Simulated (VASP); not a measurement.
# BIr in VASP: notebook

BIr is run at these levels: LDA; tasks: single point.

Everything below comes from runs of VASP 6.6.1. Logs are shortened: lines on timing, memory, paths and dates and some standing lists are left out, and cuts for length are marked.

## (1) The cell of the first run

It takes space group P-6m2 (No. 187, hexagonal). Conventional cell: a = 3.042 Å, b = 3.042 Å, c = 2.703 Å, α = 90.00°, β = 90.00°, γ = 120.00°. Within 2.9 Å of B (site symmetry -6m2) lie 6 Ir at 2.22 Å and 2 B at 2.70 Å. Ir (site symmetry -6m2) has 6 B at 2.22 Å and 2 Ir at 2.70 Å within 2.9 Å.

## (2) Single point, LDA

Input file INCAR:

```
SYSTEM = BIr
ALGO = Normal
EDIFF = 1E-6
ENCUT = 500
GGA_COMPAT = .FALSE.
ISIF = 2
ISMEAR = 0
LASPH = .TRUE.
LCHARG = .TRUE.
LELF = .TRUE.
LREAL = .FALSE.
LVHAR = .TRUE.
LWAVE = .FALSE.
NBANDS = 13
NELM = 120
PREC = Accurate
SIGMA = 0.1
```

Input file KPOINTS:

```
k-points
0
G
  10 10 9
  0 0 0
```

Input file POSCAR:

```
BIr
1.0
    3.0421080000      0.0000000000      0.0000000000
   -1.5210540000      2.6345428091      0.0000000000
    0.0000000000      0.0000000000      2.7029720000
B Ir
1 1
Direct
    0.3333330000      0.6666670000      0.5000000000
    0.0000000000      0.0000000000      0.0000000000
```

Potentials or basis: VASP PAW LDA potentials, release 64 (B, Ir).

On the command line:

```sh
$ cat potpaw_LDA.64/B/POTCAR potpaw_LDA.64/Ir/POTCAR > POTCAR
$ mpirun -np 1 vasp_std > vasp.out
```

OUTCAR:

```text
SYSTEM = BIr
   EDIFF = 1E-6
   ENCUT = 500
   ISIF = 2
   ISMEAR = 0
   LASPH = .TRUE.
   LREAL = .FALSE.
   NELM = 120
   PREC = Accurate

 ion  position               nearest neighbor table
   1  0.333  0.667  0.500-   2 2.22   2 2.22   2 2.22   2 2.22   2 2.22   2 2.22
   2  0.000  0.000  0.000-   1 2.22   1 2.22   1 2.22   1 2.22   1 2.22   1 2.22

  LATTYP: Found a hexagonal cell.
 ALAT       =     3.0421080000
 C/A-ratio  =     0.8885194083

  Lattice vectors:

 A1 = (   3.0421080000,   0.0000000000,   0.0000000000)
 A2 = (  -1.5210540000,   2.6345428091,   0.0000000000)
 A3 = (   0.0000000000,   0.0000000000,   2.7029720000)

Analysis of symmetry for initial positions (statically):
=====================================================================
 Subroutine PRICEL returns:
 Original cell was already a primitive cell.

 Routine SETGRP: Setting up the symmetry group for a
 hexagonal supercell.

 Subroutine GETGRP returns: Found 12 space group operations
 (whereof 12 operations were pure point group operations)
 out of a pool of 24 trial point group operations.

The static configuration has the point symmetry D_3h.

Analysis of symmetry for dynamics (positions and initial velocities):
=====================================================================
 Subroutine PRICEL returns:
 Original cell was already a primitive cell.

 Routine SETGRP: Setting up the symmetry group for a
 hexagonal supercell.

 Subroutine GETGRP returns: Found 12 space group operations
 (whereof 12 operations were pure point group operations)
 out of a pool of 24 trial point group operations.

The dynamic configuration has the point symmetry D_3h.

 Subroutine INISYM returns: Found 12 space group operations
 (whereof 12 operations are pure point group operations),
 and found     1 'primitive' translations

----------------------------------------------------------------------------------------

                                     Primitive cell

  volume of cell :      21.6631

  direct lattice vectors                    reciprocal lattice vectors
     3.042108000  0.000000000  0.000000000     0.328719427  0.189786250  0.000000000
    -1.521054000  2.634542809  0.000000000     0.000000000  0.379572500  0.000000000
     0.000000000  0.000000000  2.702972000     0.000000000  0.000000000  0.369963137

  length of vectors
     3.042108000  3.042108000  2.702972000     0.379572500  0.379572500  0.369963137

  position of ions in fractional coordinates (direct lattice)
     0.333333000  0.666667000  0.500000000
     0.000000000  0.000000000  0.000000000

  ion indices of the primitive-cell ions
   primitive index   ion index
[... 81 lines left out ...]
   ISYM   =      2    0-nonsym 1-usesym 2-fastsym
   POTIM  = 0.5000    time-step for ionic-motion
   TEBEG  =    0.0;   TEEND  =   0.0 temperature during run
   PSTRESS=    0.0 pullay stress
   NELECT =      12.0000    total number of electrons
   NUPDOWN=      -1.0000    fix difference up-down
   EMIN   =  10.00;   EMAX   =-10.00  energy-range for DOS
   EFERMI =   0.00;   METHOD = LEGACY
   ISMEAR =     0;   SIGMA  =   0.10  broadening in eV -4-tet -1-fermi 0-gaus
   EFERMI_NEDOS =   21; number of points for ismear=-14 and -15
   IALGO  =     38    algorithm
   IMIX   =      4    mixing-type and parameters
     AMIX     =   0.40;   BMIX     =  1.00
     AMIX_MAG =   1.60;   BMIX_MAG =  1.00
  volume/ion in A,a.u.               =      10.83        73.10
  Fermi-wavevector in a.u.,A,eV,Ry     =   1.344502  2.540740 24.595054  1.807685
  Thomas-Fermi vector in A             =   2.472490
   LORBIT       =      0    0 simple, 1 ext, 2 COOP (PROOUT), +10 PAW based schemes
   GGA     = CA    functional components
   LHFCALC =     F    Hartree Fock is set to
   AEXX    =    0.0000 exact exchange contribution
   IVDW    =     0    specifies the selected vdW correction
   LEPSILON=     F    determine dielectric tensor
   LRPA    =     F    only Hartree local field effects (RPA)
 non-spin polarized calculation
 Gauss-broadening in eV      SIGMA  =   0.10
  energy-cutoff  :      500.00
  volume of cell :       21.66
 maximum number of plane-waves:       573
 NGX is ok and might be reduce to    24
   NGX = 11   NGY = 11   NGZ =  9

 number of electron      12.0000001 magnetization

 Free energy of the ion-electron system (eV)
  ---------------------------------------------------
  ext. energy  EPLUGINS =         0.00000000
  ---------------------------------------------------
  free energy    TOTEN  =       -18.16244352 eV

  energy without entropy =      -18.15437688  energy(sigma->0) =      -18.15841020

 E-fermi :   9.1536     XC(G=0): -13.2816

 val. band max:        9.1361154081   @ k =   0.4000   0.1000   0.4444
 cond. band min:       9.1688358609   @ k =   0.3000   0.2000   0.1111
 fundamental gap:      0.0327204529
 Fermi energy:         9.1535963434

 k-point     1 :       0.0000    0.0000    0.0000
  band No.  band energies     occupation
      1      -3.9733      2.00000
      2       2.7549      2.00000
      3       4.1137      2.00000
      4       4.1137      2.00000
      5       8.0981      2.00000
      6       8.0981      2.00000
      7      11.8506      0.00000
      8      14.8257      0.00000
      9      14.8257      0.00000
     10      17.4676      0.00000
     11      23.1798      0.00000
     12      23.1799      0.00000
     13      23.7049      0.00000
[... 354 lines left out ...]
  band No.  band energies     occupation
      1      -0.3977      2.00000
      2       1.8086      2.00000
      3       3.5740      2.00000
      4       5.6284      2.00000
      5       6.2632      2.00000
      6       8.1778      2.00000
      7       9.3814      0.00128
      8      11.3538      0.00000
      9      15.7913      0.00000
     10      20.9454      0.00000
     11      21.7427      0.00000
     12      25.3488      0.00000
     13      27.5097      0.00000

 [... further k-points ...]
[... 5 lines left out ...]
  --------------------------------------------------------------------------------------
  -------------------------------------------------------------------------------------
  Total       -1.1989200     -1.1989200     -1.0860749      0.0000000      0.0000000      0.0000000
  in kB      -88.6705424    -88.6705424    -80.3246656      0.0000000      0.0000000      0.0000000
  external PRESSURE =     -85.8885834 kB  Pullay stress =       0.0000000 kB

 VOLUME and BASIS-vectors are now :
 -----------------------------------------------------------------------------
  energy-cutoff  :      500.00
  volume of cell :       21.66
      direct lattice vectors                 reciprocal lattice vectors
     3.042108000  0.000000000  0.000000000     0.328719427  0.189786250  0.000000000
    -1.521054000  2.634542809  0.000000000     0.000000000  0.379572500  0.000000000
     0.000000000  0.000000000  2.702972000     0.000000000  0.000000000  0.369963137

 POSITION                                       TOTAL-FORCE (eV/Angst)
 -----------------------------------------------------------------------------------
     -0.00000      1.75636      1.35149         0.000000      0.000000      0.000000
      0.00000      0.00000      0.00000         0.000000      0.000000      0.000000
 -----------------------------------------------------------------------------------
    total drift:                                0.000067     -0.000038     -0.000000

  FREE ENERGIE OF THE ION-ELECTRON SYSTEM (eV)
  ---------------------------------------------------
  free  energy   TOTEN  =       -18.1624435150 eV

  energy  without entropy=      -18.1543768756  energy(sigma->0) =      -18.15841020
```

OSZICAR:

```text
N       E                     dE             d eps       ncg     rms          rms(c)
DAV:   1     0.595224597528E+02    0.59522E+02   -0.55496E+03  1844   0.848E+02
DAV:   2    -0.175354066330E+02   -0.77058E+02   -0.69267E+02  1880   0.213E+02
DAV:   3    -0.198206956717E+02   -0.22853E+01   -0.22624E+01  2293   0.414E+01
DAV:   4    -0.198411907849E+02   -0.20495E-01   -0.20491E-01  2045   0.363E+00
DAV:   5    -0.198415851547E+02   -0.39437E-03   -0.39437E-03  2300   0.547E-01    0.225E+01
DAV:   6    -0.183132115829E+02    0.15284E+01   -0.99733E+00  2280   0.286E+01    0.470E+00
DAV:   7    -0.181925822488E+02    0.12063E+00   -0.69613E-01  2196   0.866E+00    0.402E+00
DAV:   8    -0.181633815188E+02    0.29201E-01   -0.19472E-02  2170   0.106E+00    0.683E-01
DAV:   9    -0.181624380345E+02    0.94348E-03   -0.14960E-03  2757   0.294E-01    0.440E-02
DAV:  10    -0.181624435525E+02   -0.55180E-05   -0.59735E-05  2299   0.677E-02    0.116E-02
DAV:  11    -0.181624435150E+02    0.37450E-07   -0.67460E-06  2174   0.249E-02
   1 F= -.18162444E+02 E0= -.18158410E+02  d E =-.806664E-02
```

It took 16 s on 1 thread of AMD EPYC 7R43 (Zen 3), shared host; peak memory 0.11 GiB.

Results:

```
Free energy            : -18.1624 eV
Pressure               : -8.6 GPa
Band gap on the k mesh : zero (bands 6 and 7 overlap by 1.06 eV)
```

Caveat: the cell stands under tension; spin-orbit coupling is left out, which moves the levels of the heavy elements.

## (3) Single point, LDA

This run uses another cell than the first one, of 10.40 Å³/atom.

Input file INCAR:

```
  PREC = Accurate
  ENCUT = 500
  EDIFF = 1E-6
  ISMEAR = 0
  SIGMA = 0.1
  LREAL = False
  LASPH = True
  NELM = 120
  ALGO = Normal
  ISIF = 2
  LWAVE = False
  LCHARG = False
  NBANDS = 13
  GGA_COMPAT = False
```

Input file KPOINTS:

```
regular mesh
0
Gamma
  10 10 9
```

Input file POSCAR:

```
BIr
1.0
    3.0419405045      0.0319225723      0.0000000000
   -1.4933244937      2.5249482667      0.0000000000
    0.0000000000      0.0000000000      2.6911440068
B Ir
1 1
Direct
    0.3376708099      0.6710386578      0.5000000000
   -0.0043374765     -0.0043719911      0.0000000000
```

Potentials or basis: VASP PAW LDA potentials, release 64 (B, Ir).

On the command line:

```sh
$ cat potpaw_LDA.64/B/POTCAR potpaw_LDA.64/Ir/POTCAR > POTCAR
$ mpirun -np 1 vasp_std > vasp.out
```

Run time: 50 s. Hardware: 1 thread of AMD EPYC 7R43 (Zen 3), shared host; peak memory 0.15 GiB.

It converged, with:

- Free energy: -18.1823 eV
- Pressure: 4.0 GPa
- Largest force: 0.009 eV/Å
- Band gap on the k mesh: zero (bands 6 and 7 overlap by 1.45 eV)

Forces in eV/Å, atoms in the order of the input:
```
B    0.002  0.009  0.000
Ir  -0.002 -0.009  0.000
```

Stress tensor (GPa, compression positive):
```
5.94 1.23 0.00
1.23 3.11 0.00
0.00 0.00 3.08
```

Levels at points of the mesh, in eV from the Fermi level:
| k point | band 2 | band 3 | band 4 | band 5 | band 6 | band 7 | band 8 | band 9 | band 10 | band 11 |
| --- | --- | --- | --- | --- | --- | --- | --- | --- | --- | --- |
| (0.00, 0.00, 0.00) | -6.82 | -5.61 | -5.07 | -1.26 | -1.17 | 2.39 | 5.38 | 6.02 | 8.56 | 14.08 |
| (0.50, 0.00, 0.00) | -7.83 | -5.90 | -4.26 | -1.66 | -1.55 | 0.33 | 1.31 | 7.25 | 11.55 | 12.76 |
| (0.00, 0.50, 0.00) | -7.73 | -5.58 | -4.23 | -1.75 | -1.66 | 0.57 | 0.75 | 6.99 | 11.55 | 12.17 |
| (0.50, 0.50, 0.00) | -7.77 | -5.74 | -4.25 | -1.71 | -1.65 | 0.50 | 1.03 | 7.11 | 11.60 | 12.41 |

Caveat: the cell stands under pressure; spin-orbit coupling is left out, which moves the levels of the heavy elements.
